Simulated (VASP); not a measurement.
**ZrO2: what moves the LDA gap besides the functional**

How far does the LDA gap of ZrO2 depend on mesh and cell? The starting structure is a measured crystal structure from the Crystallography Open Database. Cell and atoms stay as given unless a step says otherwise.

Main program and level: VASP 6.6.1; Kohn-Sham DFT with plane waves and PAW; LDA.

## Step 1: Starting point

Symmetry: Fm-3m, No. 225, cubic system. The conventional cell has a = 5.143 Å, b = 5.143 Å, c = 5.143 Å, α = 90.00°, β = 90.00°, γ = 90.00°. Nearest to Zr lie 8 O at 2.23 Å. Nearest to O lie 4 Zr at 2.23 Å. Farther neighbours and most contacts between anions are not listed.

As a file:

```cif
data_structure
_symmetry_space_group_name_H-M 'P 1'
_symmetry_Int_Tables_number 1
_cell_length_a 3.6369
_cell_length_b 3.6369
_cell_length_c 3.6369
_cell_angle_alpha 60.000
_cell_angle_beta 60.000
_cell_angle_gamma 60.000
_cell_volume 34.02
loop_
_atom_site_label
_atom_site_type_symbol
_atom_site_fract_x
_atom_site_fract_y
_atom_site_fract_z
_atom_site_occupancy
Zr1 Zr 0.00000 0.00000 0.00000 1
O2 O 0.75000 0.75000 0.75000 1
O3 O 0.25000 0.25000 0.25000 1
```

## Step 2: Reference bands

INCAR

```
SYSTEM = ZrO2
PREC = Accurate
ENCUT = 460
EDIFF = 1E-06
NELM = 100
ISMEAR = 0
SIGMA = 0.03
LREAL = .FALSE.
ALGO = Normal
GGA = CA
NBANDS = 25
LASPH = .TRUE.
LORBIT = 11
LWAVE = .FALSE.
LCHARG = .FALSE.
KPAR = 4
```

POSCAR

```
ZrO2
1.0
    0.0000000000      2.5716750000      2.5716750000
    2.5716750000      0.0000000000      2.5716750000
    2.5716750000      2.5716750000      0.0000000000
Zr O
1 2
Direct
    0.0000000000      0.0000000000      0.0000000000
    0.7500000000      0.7500000000      0.7500000000
    0.2500000000      0.2500000000      0.2500000000
```

KPOINTS

```
Automatic mesh
0
Gamma
8 8 8
0 0 0
```

KPOINTS_OPT

```
Line mode
10
Line-mode
Reciprocal
  0.00000000   0.00000000   0.00000000 GAMMA
  0.50000000   0.00000000   0.50000000 X

  0.50000000   0.00000000   0.50000000 X
  0.50000000   0.25000000   0.75000000 W

  0.50000000   0.25000000   0.75000000 W
  0.37500000   0.37500000   0.75000000 K

  0.37500000   0.37500000   0.75000000 K
  0.00000000   0.00000000   0.00000000 GAMMA

  0.00000000   0.00000000   0.00000000 GAMMA
  0.50000000   0.50000000   0.50000000 L

  0.50000000   0.50000000   0.50000000 L
  0.62500000   0.25000000   0.62500000 U

  0.62500000   0.25000000   0.62500000 U
  0.50000000   0.25000000   0.75000000 W

  0.50000000   0.25000000   0.75000000 W
  0.50000000   0.50000000   0.50000000 L

  0.50000000   0.50000000   0.50000000 L
  0.37500000   0.37500000   0.75000000 K

  0.62500000   0.25000000   0.62500000 U
  0.50000000   0.00000000   0.50000000 X
```

The projector-augmented-wave data sets are Zr_sv and O (LDA family, release 64).

Launch:

```bash
$ mpirun -np 4 vasp_std
```

Output:

```text
[banner, memory and clock lines left out]
running    4 mpi-ranks, on    1 nodes
 distrk:  each k-point on    1 cores,    4 groups
 distr:  one band on    1 cores,    1 groups

 POSCAR found type information on POSCAR ZrO
 POSCAR found :  2 types and       3 ions
 LDA part: xc-table for (Slater(with rela. corr.)+CA(PZ))
 , standard interpolation
 POSCAR, INCAR and KPOINTS ok, starting setup
 FFT: planning ... GRIDC
 FFT: planning ... GRID_SOFT
 FFT: planning ... GRID
 WAVECAR not read
 entering main loop
       N       E                     dE             d eps       ncg     rms          rms(c)
DAV:   1     0.147202270242E+03    0.14720E+03   -0.12480E+04  1450   0.892E+02
DAV:   2    -0.310733619364E+02   -0.17828E+03   -0.17229E+03  1784   0.269E+02
DAV:   3    -0.374112637624E+02   -0.63379E+01   -0.62861E+01  1950   0.460E+01
DAV:   4    -0.375273382195E+02   -0.11607E+00   -0.11599E+00  1735   0.561E+00
DAV:   5    -0.375303187514E+02   -0.29805E-02   -0.29803E-02  1834   0.704E-01    0.230E+01
DAV:   6    -0.315329426513E+02    0.59974E+01   -0.16583E+01  1631   0.290E+01    0.825E+00
DAV:   7    -0.313539813376E+02    0.17896E+00   -0.82289E-01  1646   0.600E+00    0.662E+00
DAV:   8    -0.313009633653E+02    0.53018E-01   -0.43947E-01  1743   0.487E+00    0.375E+00
DAV:   9    -0.312677186463E+02    0.33245E-01   -0.58305E-02  1516   0.193E+00    0.278E-01
DAV:  10    -0.312677599749E+02   -0.41329E-04   -0.53654E-03  2120   0.558E-01    0.336E-01
DAV:  11    -0.312674997244E+02    0.26025E-03   -0.51483E-04  1589   0.184E-01    0.558E-02
DAV:  12    -0.312675003148E+02   -0.59038E-06   -0.59850E-05  2122   0.532E-02    0.180E-02
DAV:  13    -0.312674990327E+02    0.12821E-05   -0.58445E-06  1633   0.193E-02    0.573E-03
DAV:  14    -0.312674992089E+02   -0.17625E-06   -0.15539E-06  1436   0.817E-03
   1 F= -.31267499E+02 E0= -.31267499E+02  d E =-.268068E-44
 Start KPOINTS_OPT (optional k-point list driver)
k-point batch [1-29\100]
       N       E                     dE             ncg
DAV:   1    -0.316893047730E+03   -0.22313E+05     1450
DAV:   2    -0.534170333439E+04   -0.50248E+04     1753
DAV:   3    -0.552073276229E+04   -0.17903E+03     1992
DAV:   4    -0.552337889929E+04   -0.26461E+01     1665
DAV:   5    -0.552341868710E+04   -0.39788E-01     1793
DAV:   6    -0.552341958657E+04   -0.89947E-03     1746
DAV:   7    -0.552341961395E+04   -0.27381E-04     1667
DAV:   8    -0.552341961484E+04   -0.89262E-06     1306
[...]
k-point batch [88-100\100]
       N       E                     dE             ncg
DAV:   1     0.124070308896E+05   -0.11358E+05      658
DAV:   2     0.101672275805E+05   -0.22398E+04      795
DAV:   3     0.100880824988E+05   -0.79145E+02      883
DAV:   4     0.100870230196E+05   -0.10595E+01      683
DAV:   5     0.100870100415E+05   -0.12978E-01      786
DAV:   6     0.100870097466E+05   -0.29491E-03      723
DAV:   7     0.100870097389E+05   -0.76689E-05      794
DAV:   8     0.100870097387E+05   -0.19709E-06      523
```

Wall time 16 s (4 MPI ranks of AMD EPYC 7R43, shared host); peak memory 0.52 GiB.

The logs omit lines about the potential files and the build; timing stands in the text.

From OUTCAR (step 2):

```text
ion  position               nearest neighbor table
   1  0.000  0.000  0.000-   2 2.23   2 2.23   2 2.23   2 2.23   3 2.23   3 2.23   3 2.23   3 2.23

  LATTYP: Found a face centered cubic cell.
 ALAT       =     5.1433500000

 Subroutine GETGRP returns: Found 48 space group operations
 (whereof 48 operations were pure point group operations)

The static configuration has the point symmetry O_h .

 Found     29 irreducible k-points:

   k-points           NKPTS =     29   k-points in BZ     NKDIM =     29   number of bands    NBANDS=     25

   dimension x,y,z NGX =    28 NGY =   28 NGZ =   28
   dimension x,y,z NGXF=    56 NGYF=   56 NGZF=   56

   ENCUT  =  460.0 eV  33.81 Ry    5.81 a.u.   6.36  6.36  6.36*2*pi/ulx,y,z

   NELECT =      24.0000    total number of electrons

 k-points in reciprocal lattice and weights: Automatic mesh
   0.00000000  0.00000000  0.00000000       0.002
   0.12500000  0.00000000  0.00000000       0.016
   0.25000000  0.00000000  0.00000000       0.016
   0.37500000  0.00000000  0.00000000       0.016
   0.50000000  0.00000000  0.00000000       0.008
   0.12500000  0.12500000  0.00000000       0.012
   0.25000000  0.12500000  0.00000000       0.047
   0.37500000  0.12500000  0.00000000       0.047
   0.50000000  0.12500000  0.00000000       0.047
[...]
-0.37500000  0.50000000  0.12500000       0.023
  -0.25000000  0.50000000  0.25000000       0.012

 average (electrostatic) potential at core
       1 -76.2469       2 -68.0238       3 -68.0238

 E-fermi :   6.8766

 k-point     1 :       0.0000    0.0000    0.0000
  band No.  band energies     occupation
    ...
      8       1.4795      2.00000
      9       1.4795      2.00000
     10       6.0569      2.00000
     11       6.0569      2.00000
     12       6.0569      2.00000
     13       9.7336      0.00000
     14       9.7336      0.00000
     15      12.7415      0.00000
     16      15.6128      0.00000
     17      15.6128      0.00000
    ...

 k-point     2 :       0.1250    0.0000    0.0000
  band No.  band energies     occupation
    ...
      8       1.6252      2.00000
      9       1.8836      2.00000
     10       5.6857      2.00000
     11       5.7788      2.00000
     12       5.7788      2.00000
     13      10.0143      0.00000
     14      10.0143      0.00000
     15      13.2166      0.00000
     16      15.1024      0.00000
     17      15.3926      0.00000
    ...

 k-point     3 :       0.2500    0.0000    0.0000
  band No.  band energies     occupation
    ...
      8       1.9827      2.00000
      9       2.8347      2.00000
     10       4.9515      2.00000
     11       5.2927      2.00000
     12       5.2928      2.00000
     13      10.4136      0.00000
     14      10.4136      0.00000
     15      13.0959      0.00000
     16      14.9820      0.00000
     17      14.9820      0.00000
    ...

  Total       -3.4462119     -3.4462119     -3.4462119      0.0000000      0.0000000      0.0000000
  in kB     -162.3208523   -162.3208523   -162.3208523      0.0000000      0.0000000      0.0000000
  external PRESSURE =    -162.3208523 kB  Pullay stress =       0.0000000 kB

  energy-cutoff  :      460.00
  volume of cell :       34.02
      direct lattice vectors                 reciprocal lattice vectors
     0.000000000  2.571675000  2.571675000    -0.194425812  0.194425812  0.194425812
     2.571675000  0.000000000  2.571675000     0.194425812 -0.194425812  0.194425812
     2.571675000  2.571675000  0.000000000     0.194425812  0.194425812 -0.194425812

 POSITION                                       TOTAL-FORCE (eV/Angst)
 -----------------------------------------------------------------------------------
      0.00000      0.00000      0.00000        -0.000000      0.000000     -0.000000
      3.85751      3.85751      3.85751         0.000000      0.000000     -0.000000
      1.28584      1.28584      1.28584        -0.000000     -0.000000      0.000000
 -----------------------------------------------------------------------------------
    total drift:                                0.000000      0.000000      0.000000

  FREE ENERGIE OF THE ION-ELECTRON SYSTEM (eV)
  ---------------------------------------------------
  free  energy   TOTEN  =       -31.2674992089 eV

  energy  without entropy=      -31.2674992089  energy(sigma->0) =      -31.26749921

 total charge
# of ion       s       p       d       tot
------------------------------------------
    1        2.167   6.042   1.288   9.497
    2        1.558   3.499   0.000   5.056
    3        1.558   3.499   0.000   5.056
--------------------------------------------------
tot          5.282  13.039   1.288  19.610

[... 3 further parts left out ...]
```

At this level the cell is under a tension of 16.2 GPa, so at these settings it is away from equilibrium.

The reference gap is 3.147 eV.

## Step 3: Bands with cell and atoms relaxed by LDA

Against step 2 the input has another starting structure. The cell comes from a relaxation at this level, not shown (31.85 Å³).

INCAR is that of step 2.

POSCAR

```
ZrO2
1.0
    0.0000000000      2.5158209027      2.5158209027
    2.5158209027      0.0000000000      2.5158209027
    2.5158209027      2.5158209027      0.0000000000
Zr O
1 2
Direct
    0.0000000000      0.0000000000      0.0000000000
    0.7500000000      0.7500000000      0.7500000000
    0.2500000000      0.2500000000      0.2500000000
```

KPOINTS is that of step 2.

KPOINTS_OPT is that of step 2.

Launch:

```bash
$ mpirun -np 4 vasp_std
```

Output:

```text
[... set-up lines as in an earlier step ...]
 entering main loop
       N       E                     dE             d eps       ncg     rms          rms(c)
DAV:   1     0.153740363610E+03    0.15374E+03   -0.12647E+04  1450   0.900E+02
DAV:   2    -0.307209921637E+02   -0.18446E+03   -0.17762E+03  1732   0.276E+02
DAV:   3    -0.373789032528E+02   -0.66579E+01   -0.66038E+01  1989   0.482E+01
DAV:   4    -0.374940445907E+02   -0.11514E+00   -0.11509E+00  1705   0.566E+00
[...]
DAV:  11    -0.313752848251E+02    0.21272E-03   -0.47086E-04  1552   0.186E-01    0.476E-02
DAV:  12    -0.313752861301E+02   -0.13050E-05   -0.40006E-05  1933   0.401E-02    0.111E-02
DAV:  13    -0.313752854611E+02    0.66895E-06   -0.17433E-06  1441   0.842E-03
   1 F= -.31375285E+02 E0= -.31375285E+02  d E =-.519097E-52
 Start KPOINTS_OPT (optional k-point list driver)
k-point batch [1-29\100]
       N       E                     dE             ncg
DAV:   1     0.374541763708E+03   -0.22824E+05     1450
DAV:   2    -0.481902123407E+04   -0.51936E+04     1789
DAV:   3    -0.500618246529E+04   -0.18716E+03     1960
DAV:   4    -0.500875399947E+04   -0.25715E+01     1611
DAV:   5    -0.500879462747E+04   -0.40628E-01     1721
DAV:   6    -0.500879563439E+04   -0.10069E-02     1763
DAV:   7    -0.500879566251E+04   -0.28122E-04     1699
DAV:   8    -0.500879566332E+04   -0.80645E-06     1331
[...]
k-point batch [88-100\100]
       N       E                     dE             ncg
DAV:   1     0.135018051926E+05   -0.11755E+05      650
DAV:   2     0.111685446657E+05   -0.23333E+04      804
DAV:   3     0.110811471527E+05   -0.87398E+02      878
DAV:   4     0.110803384795E+05   -0.80867E+00      692
DAV:   5     0.110803266288E+05   -0.11851E-01      763
DAV:   6     0.110803263557E+05   -0.27309E-03      756
DAV:   7     0.110803263485E+05   -0.72260E-05      754
DAV:   8     0.110803263483E+05   -0.20866E-06      556
```

It took 17 s on 4 MPI ranks; peak memory 0.5 GiB; 66 s of CPU time.

From OUTCAR (step 3):

```text
  Total       -0.1479546     -0.1479546     -0.1479546      0.0000000      0.0000000      0.0000000
  in kB       -7.4433760     -7.4433760     -7.4433760      0.0000000      0.0000000      0.0000000
  external PRESSURE =      -7.4433760 kB  Pullay stress =       0.0000000 kB

 POSITION                                       TOTAL-FORCE (eV/Angst)
 -----------------------------------------------------------------------------------
      0.00000      0.00000      0.00000         0.000000     -0.000000     -0.000000
      3.77373      3.77373      3.77373         0.000000      0.000000     -0.000000
      1.25791      1.25791      1.25791        -0.000000     -0.000000      0.000000
 -----------------------------------------------------------------------------------
    total drift:                                0.000000      0.000000      0.000000

  FREE ENERGIE OF THE ION-ELECTRON SYSTEM (eV)
  ---------------------------------------------------
  free  energy   TOTEN  =       -31.3752854611 eV

  energy  without entropy=      -31.3752854611  energy(sigma->0) =      -31.37528546

[... 1 part as in an earlier step ...]

[... 2 further parts left out ...]
[key lines of the parts left out:]
E-fermi :   7.6575
```

With cell and atoms relaxed by LDA the gap is 3.322 eV, +0.175 eV from the reference.

## Step 4: Bands with a 10×10×10 mesh

Against step 2 the input has a 10×10×10 mesh.

INCAR is that of step 3.

POSCAR

```
ZrO2
1.0
    0.0000000000      2.5716750000      2.5716750000
    2.5716750000      0.0000000000      2.5716750000
    2.5716750000      2.5716750000      0.0000000000
Zr O
1 2
Direct
    0.0000000000      0.0000000000      0.0000000000
    0.7500000000      0.7500000000      0.7500000000
    0.2500000000      0.2500000000      0.2500000000
```

KPOINTS

```
Automatic mesh
0
Gamma
10 10 10
0 0 0
```

KPOINTS_OPT is that of step 3.

Launch:

```bash
$ mpirun -np 4 vasp_std
```

Output:

```text
[... set-up lines as in an earlier step ...]
 entering main loop
       N       E                     dE             d eps       ncg     rms          rms(c)
DAV:   1     0.150644134931E+03    0.15064E+03   -0.12667E+04  2358   0.891E+02
DAV:   2    -0.307392736246E+02   -0.18138E+03   -0.17419E+03  2857   0.271E+02
DAV:   3    -0.373988541221E+02   -0.66596E+01   -0.66027E+01  3183   0.475E+01
DAV:   4    -0.375272881089E+02   -0.12843E+00   -0.12837E+00  2816   0.589E+00
[...]
DAV:  12    -0.312673519209E+02   -0.36321E-06   -0.60808E-05  3397   0.537E-02    0.174E-02
DAV:  13    -0.312673507193E+02    0.12016E-05   -0.55469E-06  2621   0.190E-02    0.550E-03
DAV:  14    -0.312673509010E+02   -0.18177E-06   -0.14665E-06  2266   0.783E-03
   1 F= -.31267351E+02 E0= -.31267351E+02  d E =-.134607E-44
 Start KPOINTS_OPT (optional k-point list driver)
k-point batch [1-47\100]
       N       E                     dE             ncg
DAV:   1    -0.255235805588E+03   -0.29785E+05     2350
DAV:   2    -0.866849569405E+04   -0.84133E+04     2855
DAV:   3    -0.898322108187E+04   -0.31473E+03     3268
DAV:   4    -0.898780582121E+04   -0.45847E+01     2697
DAV:   5    -0.898788065685E+04   -0.74836E-01     2888
DAV:   6    -0.898788248886E+04   -0.18320E-02     2898
DAV:   7    -0.898788254322E+04   -0.54362E-04     2789
DAV:   8    -0.898788254495E+04   -0.17294E-05     2233
DAV:   9    -0.898788254503E+04   -0.80669E-07     1743
[...]
k-point batch [95-100\100]
       N       E                     dE             ncg
DAV:   1     0.351565733034E+05   -0.54313E+04      300
DAV:   2     0.340947156725E+05   -0.10619E+04      379
DAV:   3     0.340550429089E+05   -0.39673E+02      382
DAV:   4     0.340543748452E+05   -0.66806E+00      335
DAV:   5     0.340543578957E+05   -0.16950E-01      359
DAV:   6     0.340543573832E+05   -0.51242E-03      342
DAV:   7     0.340543573664E+05   -0.16824E-04      376
DAV:   8     0.340543573658E+05   -0.58213E-06      294
```

Wall time 20 s (4 MPI ranks); peak memory 0.57 GiB; 76 s of CPU time.

Parts of OUTCAR (step 4):

```text
  Total       -3.4475382     -3.4475382     -3.4475382     -0.0000000     -0.0000000      0.0000000
  in kB     -162.3833219   -162.3833219   -162.3833219     -0.0000000     -0.0000000      0.0000000
  external PRESSURE =    -162.3833219 kB  Pullay stress =       0.0000000 kB

 POSITION                                       TOTAL-FORCE (eV/Angst)
 -----------------------------------------------------------------------------------
      0.00000      0.00000      0.00000        -0.000000      0.000000     -0.000000
      3.85751      3.85751      3.85751         0.000000     -0.000000      0.000000
      1.28584      1.28584      1.28584        -0.000000     -0.000000     -0.000000
 -----------------------------------------------------------------------------------
    total drift:                                0.000000      0.000000      0.000000

  FREE ENERGIE OF THE ION-ELECTRON SYSTEM (eV)
  ---------------------------------------------------
  free  energy   TOTEN  =       -31.2673509010 eV

  energy  without entropy=      -31.2673509010  energy(sigma->0) =      -31.26735090

[... 1 part as in an earlier step ...]

[... 2 further parts left out ...]
[key lines of the parts left out:]
E-fermi :   6.8765
```

With a 10×10×10 mesh the gap is 3.147 eV, +0.000 eV from the reference.

## Step 5: All runs side by side

```
                          run  gap (eV)  change (eV)  core minutes
                    reference     3.147            -          1.07
cell and atoms relaxed by LDA     3.322        0.175          1.15
              a 10×10×10 mesh     3.147          0.0          1.31
```

Core minutes are wall time times ranks of the run shown, on a shared host.

## Step 6: Results

```
reference gap                          : 3.147 eV
gap with cell and atoms relaxed by LDA : 3.322 eV
gap with a 10×10×10 mesh               : 3.147 eV
```

**Reading.** Among the runs that read a gap along the path, the one with cell and atoms relaxed by LDA moves it most, by +0.175 eV. On finer settings it changes by +0.000 eV with a 10×10×10 mesh. The functional's own error isn't tested here. Further runs on this material are not shown.

[Lines on the potential files, build, host, timing and source positions are cut from VASP's logs without a mark.]

[Logs are printed without paths, hosts, clocks, repeated set-up lines and the standing remarks that a program may print on its own settings, such as how far it seeks lower states.]

[Hosts, paths, dates, database ids (printed as entryN), source tags and the programs' standing remarks are cut or masked in the printed files.]
